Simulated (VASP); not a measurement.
# Ca5Ga3 (Ca5Ga3 (I4/mcm)) (I4/mcm) in VASP: single point with PBEsol

Aim: the single point of Ca5Ga3 (Ca5Ga3 (I4/mcm)) with PBEsol.

Program: VASP 6.6.1. These are calculated values, not measurements. Logs are shortened: lines on timing, memory, paths and dates and some standing lists are left out, and cuts for length are marked.

**1. The cell of the first run**

Symmetry: I4/mcm, No. 140, tetragonal system. Conventional cell: a = 7.835 Å, b = 7.835 Å, c = 14.691 Å, α = 90.00°, β = 90.00°, γ = 90.00°. Ca (site symmetry 4/m) has 6 Ga at 3.17 to 3.67 Å and 8 Ca at 3.58 Å within 4.2 Å. Within 4.1 Å of Ca (site symmetry m) lie 5 Ga at 3.14 to 3.28 Å and 8 Ca at 3.50 to 4.08 Å. Ga (site symmetry 422) has 10 Ca at 3.28 to 3.67 Å within 4.3 Å. Within 3.3 Å of Ga (site symmetry m2m) lie 1 Ga at 2.47 Å and 8 Ca at 3.14 to 3.17 Å.

**2. Single point, PBEsol**

Contents of INCAR:

```
SYSTEM = Ca5Ga3
PREC = Accurate
ENCUT = 520
EDIFF = 1E-6
ISMEAR = -1
SIGMA = 0.05
LREAL = Auto
LASPH = .TRUE.
NELM = 80
ALGO = Normal
ISIF = 2
LWAVE = .FALSE.
LCHARG = .TRUE.
GGA = PS
LVHAR = .TRUE.
NBANDS = 103
KPAR = 4
```

Contents of KPOINTS:

```
regular mesh
0
G
  7 7 7
  0 0 0
```

Contents of POSCAR:

```
Ca5Ga3
1.0
   -3.9173639018      3.9173639018      7.3457342245
    3.9173639018     -3.9173639018      7.3457342245
    3.9173639018      3.9173639018     -7.3457342245
Ca Ga
10 6
Direct
    0.5000000000      0.5000000000      0.0000000000
    0.0000000000      0.0000000000      0.0000000000
    0.5326576407      0.0326576407      0.8540350251
    0.1786226156      0.6786226156      0.1459649749
    0.0326576407      0.1786226156      0.5000000000
    0.6786226156      0.5326576407      0.5000000000
    0.4673423593      0.9673423593      0.1459649749
    0.8213773844      0.3213773844      0.8540350251
    0.9673423593      0.8213773844      0.5000000000
    0.3213773844      0.4673423593      0.5000000000
    0.2500000000      0.2500000000      0.0000000000
    0.7500000000      0.7500000000      0.0000000000
    0.8886004564      0.3886004564      0.2772009128
    0.1113995436      0.6113995436      0.7227990872
    0.3886004564      0.1113995436      0.5000000000
    0.6113995436      0.8886004564      0.5000000000
```

Potentials or basis: VASP PAW PBE potentials, release 64 (Ca_sv, Ga_d).

Command:

```
> cat potpaw_PBE.64/Ca_sv/POTCAR potpaw_PBE.64/Ga_d/POTCAR > POTCAR
> mpirun -np 4 vasp_std > vasp.out
```

OUTCAR:

```text
SYSTEM = Ca5Ga3
   PREC = Accurate
   ENCUT = 520
   EDIFF = 1E-6
   ISMEAR = -1
   LREAL = Auto
   LASPH = .TRUE.
   NELM = 80
   ISIF = 2
   GGA = PS

 ion  position               nearest neighbor table
   1  0.500  0.500  0.000-
   2  0.000  0.000  0.000-
   3  0.533  0.033  0.854-
   4  0.179  0.679  0.146-
   5  0.033  0.179  0.500-
   6  0.679  0.533  0.500-
   7  0.467  0.967  0.146-
   8  0.821  0.321  0.854-
   9  0.967  0.821  0.500-
  10  0.321  0.467  0.500-
  11  0.250  0.250  0.000-
  12  0.750  0.750  0.000-
  13  0.889  0.389  0.277-  14 2.47
  14  0.111  0.611  0.723-  13 2.47
  15  0.389  0.111  0.500-  16 2.47
  16  0.611  0.889  0.500-  15 2.47

  LATTYP: Found a body centered tetragonal cell.
 ALAT       =     7.8347278036
 C/A-ratio  =     1.8751727970

  Lattice vectors:

 A1 = (  -3.9173639018,   3.9173639018,   7.3457342245)
 A2 = (   3.9173639018,  -3.9173639018,   7.3457342245)
 A3 = (   3.9173639018,   3.9173639018,  -7.3457342245)

Analysis of symmetry for initial positions (statically):
=====================================================================
 Subroutine PRICEL returns:
 Original cell was already a primitive cell.

 Routine SETGRP: Setting up the symmetry group for a
 body centered tetragonal supercell.

 Subroutine GETGRP returns: Found 16 space group operations
 (whereof  8 operations were pure point group operations)
 out of a pool of 16 trial point group operations.

The static configuration has the point symmetry C_4h.
 The point group associated with its full space group is D_4h.

Analysis of symmetry for dynamics (positions and initial velocities):
=====================================================================
 Subroutine PRICEL returns:
 Original cell was already a primitive cell.

 Routine SETGRP: Setting up the symmetry group for a
 body centered tetragonal supercell.

[... 122 lines left out ...]
   NGXF,Y,Z  is equivalent  to a cutoff of  25.30, 25.30, 25.30 a.u.
 SYSTEM =  Ca5Ga3
   PREC   = accura    normal or accurate (medium, high low for compatibility)
   ISTART =      0    job   : 0-new  1-cont  2-samecut
   ICHARG =      2    charge: 1-file 2-atom 10-const
   ISPIN  =      1    spin polarized calculation?
   LNONCOLLINEAR =      F non collinear calculations
   LSORBIT =      F    spin-orbit coupling
   LASPH  =      T    aspherical Exc in radial PAW
   ENCUT  =  520.0 eV  38.22 Ry    6.18 a.u.  17.11 17.11 17.11*2*pi/ulx,y,z
   NELM   =     80;   NELMIN=  2; NELMDL= -5     # of ELM steps
   EDIFF  = 0.1E-05   stopping-criterion for ELM
   LREAL  =      T    real-space projection
   EDIFFG = 0.1E-04   stopping-criterion for IOM
   NSW    =      0    number of steps for IOM
[... 5 lines left out ...]
   TEBEG  =    0.0;   TEEND  =   0.0 temperature during run
   PSTRESS=    0.0 pullay stress
   NELECT =     178.0000    total number of electrons
   NUPDOWN=      -1.0000    fix difference up-down
   EMIN   =  10.00;   EMAX   =-10.00  energy-range for DOS
   EFERMI =   0.00;   METHOD = LEGACY
   ISMEAR =    -1;   SIGMA  =   0.05  broadening in eV -4-tet -1-fermi 0-gaus
   EFERMI_NEDOS =   21; number of points for ismear=-14 and -15
   IALGO  =     38    algorithm
   IMIX   =      4    mixing-type and parameters
     AMIX     =   0.40;   BMIX     =  1.00
     AMIX_MAG =   1.60;   BMIX_MAG =  1.00
  volume/ion in A,a.u.               =      28.18       190.18
  Fermi-wavevector in a.u.,A,eV,Ry     =   1.200938  2.269443 19.623022  1.442251
  Thomas-Fermi vector in A             =   2.336760
   LORBIT       =      0    0 simple, 1 ext, 2 COOP (PROOUT), +10 PAW based schemes
   GGA     = PS    functional components
   LHFCALC =     F    Hartree Fock is set to
   AEXX    =    0.0000 exact exchange contribution
   IVDW    =     0    specifies the selected vdW correction
   LEPSILON=     F    determine dielectric tensor
   LRPA    =     F    only Hartree local field effects (RPA)
 non-spin polarized calculation
  energy-cutoff  :      520.00
  volume of cell :      450.90
 maximum number of plane-waves:     12180
 NGX is ok and might be reduce to    70
   NGX = 35   NGY = 35   NGZ = 35

 number of electron     177.9999995 magnetization

 Free energy of the ion-electron system (eV)
  ---------------------------------------------------
  ext. energy  EPLUGINS =         0.00000000
  ---------------------------------------------------
  free energy    TOTEN  =       -47.64511111 eV

  energy without entropy =      -47.55426855  energy(sigma->0) =      -47.59968983

 E-fermi :   3.0496     XC(G=0):  -9.1539

 val. band max:        3.0401738498   @ k =   0.1429   0.1429   0.1429
 cond. band min:       3.0618781886   @ k =  -0.1429   0.2857   0.1429
 fundamental gap:      0.0217043388
 Fermi energy:         3.0496274646

 k-point     1 :       0.0000    0.0000    0.0000
  band No.  band energies     occupation
      1     -37.9707      2.00000
      2     -37.9559      2.00000
      3     -37.9480      2.00000
      4     -37.9480      2.00000
      5     -37.9474      2.00000
      6     -37.9422      2.00000
[... 2485 lines left out ...]
    100       4.6869      0.00000
    101       4.7068      0.00000

 [... further k-points ...]

 [bands above 101 left out]

------------------------ aborting loop because EDIFF is reached ----------------------------------------

  FORCE on cell =-STRESS in cart. coord.  units (eV):
  Direction    XX          YY          ZZ          XY          YZ          ZX
  --------------------------------------------------------------------------------------
  -------------------------------------------------------------------------------------
  Total        0.1606014      0.1606014      0.1486255      0.0000000     -0.0000000      0.0000000
  in kB        0.5706594      0.5706594      0.5281058      0.0000000     -0.0000000      0.0000000
  external PRESSURE =       0.5564748 kB  Pullay stress =       0.0000000 kB

 VOLUME and BASIS-vectors are now :
 -----------------------------------------------------------------------------
  energy-cutoff  :      520.00
  volume of cell :      450.90
      direct lattice vectors                 reciprocal lattice vectors
    -3.917363902  3.917363902  7.345734225     0.000000000  0.127636853  0.068066715
     3.917363902 -3.917363902  7.345734225     0.127636853  0.000000000  0.068066715
     3.917363902  3.917363902 -7.345734225     0.127636853  0.127636853  0.000000000

 POSITION                                       TOTAL-FORCE (eV/Angst)
 -----------------------------------------------------------------------------------
      0.00000      0.00000      7.34573        -0.000000      0.000000     -0.000000
      0.00000      0.00000      0.00000        -0.000000      0.000000     -0.000000
      1.38688      5.30425     -2.12086         0.000398      0.000398     -0.003302
      2.53048     -1.38688      5.22488        -0.000398     -0.000398     -0.003302
      2.53048      1.38688     -2.12086        -0.000398      0.000398     -0.003302
      1.38688      2.53048      5.22488         0.000398     -0.000398     -0.003302
[... 8 lines left out ...]
      0.87279      3.04458      0.00000        -0.002764      0.002764     -0.000000
      3.04458      0.87279      7.34573         0.002764     -0.002764     -0.000000
 -----------------------------------------------------------------------------------
    total drift:                                0.000000      0.000000     -0.000000

  FREE ENERGIE OF THE ION-ELECTRON SYSTEM (eV)
  ---------------------------------------------------
  free  energy   TOTEN  =       -47.6451111089 eV

  energy  without entropy=      -47.5542685461  energy(sigma->0) =      -47.59968983
```

OSZICAR:

```text
N       E                     dE             d eps       ncg     rms          rms(c)
DAV:   1     0.237627157247E+04    0.23763E+04   -0.80124E+04  8575   0.219E+03
DAV:   2     0.315847254263E+03   -0.20604E+04   -0.20057E+04  8536   0.683E+02
DAV:   3    -0.331159896008E+01   -0.31916E+03   -0.30873E+03  9845   0.229E+02
DAV:   4    -0.436587468944E+02   -0.40347E+02   -0.39289E+02 11816   0.662E+01
DAV:   5    -0.487055534852E+02   -0.50468E+01   -0.50074E+01 13928   0.199E+01    0.123E+01
DAV:   6    -0.478450692976E+02    0.86048E+00   -0.74200E+00 11591   0.828E+00    0.538E+00
DAV:   7    -0.476371485659E+02    0.20792E+00   -0.16504E+00 11204   0.413E+00    0.147E+00
DAV:   8    -0.476439509152E+02   -0.68023E-02   -0.28818E-01 14894   0.162E+00    0.391E-01
DAV:   9    -0.476446653227E+02   -0.71441E-03   -0.29260E-02 12074   0.512E-01    0.157E-01
DAV:  10    -0.476449851059E+02   -0.31978E-03   -0.34072E-03 13423   0.254E-01    0.801E-02
DAV:  11    -0.476451015325E+02   -0.11643E-03   -0.66146E-04 12841   0.742E-02    0.275E-02
DAV:  12    -0.476451070977E+02   -0.55652E-05   -0.87903E-05 13221   0.253E-02    0.101E-02
DAV:  13    -0.476451113365E+02   -0.42388E-05   -0.14387E-05  8673   0.111E-02    0.195E-03
DAV:  14    -0.476451111089E+02    0.22760E-06   -0.13995E-06  6414   0.482E-03
   1 F= -.47645111E+02 E0= -.47599690E+02  d E =-.908426E-01
```

Run time: 37 min. Hardware: 4 MPI ranks of Intel Xeon Platinum 8259CL at 2.50GHz (Skylake/Cascade Lake), shared host; peak memory 1.4 GiB.

Results:

```
Free energy            : -47.6451 eV
Pressure               : 0.1 GPa
Largest force          : 0.004 eV/Å
Band gap on the k mesh : zero (band 89 reaches 3.27 eV, above the bottom of band 90 at 2.72 eV)
```

Forces on the atoms (eV/Å):
```
Ca   0.000  0.000  0.000
Ca   0.000  0.000  0.000
Ca   0.000  0.000 -0.003
Ca   0.000  0.000 -0.003
Ca   0.000  0.000 -0.003
Ca   0.000  0.000 -0.003
Ca   0.000  0.000  0.003
Ca   0.000  0.000  0.003
Ca   0.000  0.000  0.003
Ca   0.000  0.000  0.003
Ga   0.000  0.000  0.000
Ga   0.000  0.000  0.000
Ga   0.003  0.003  0.000
Ga  -0.003 -0.003  0.000
Ga  -0.003  0.003  0.000
Ga   0.003 -0.003  0.000
```

Caveat: the PAW data sets were made with another functional, which shifts forces and pressure a little.
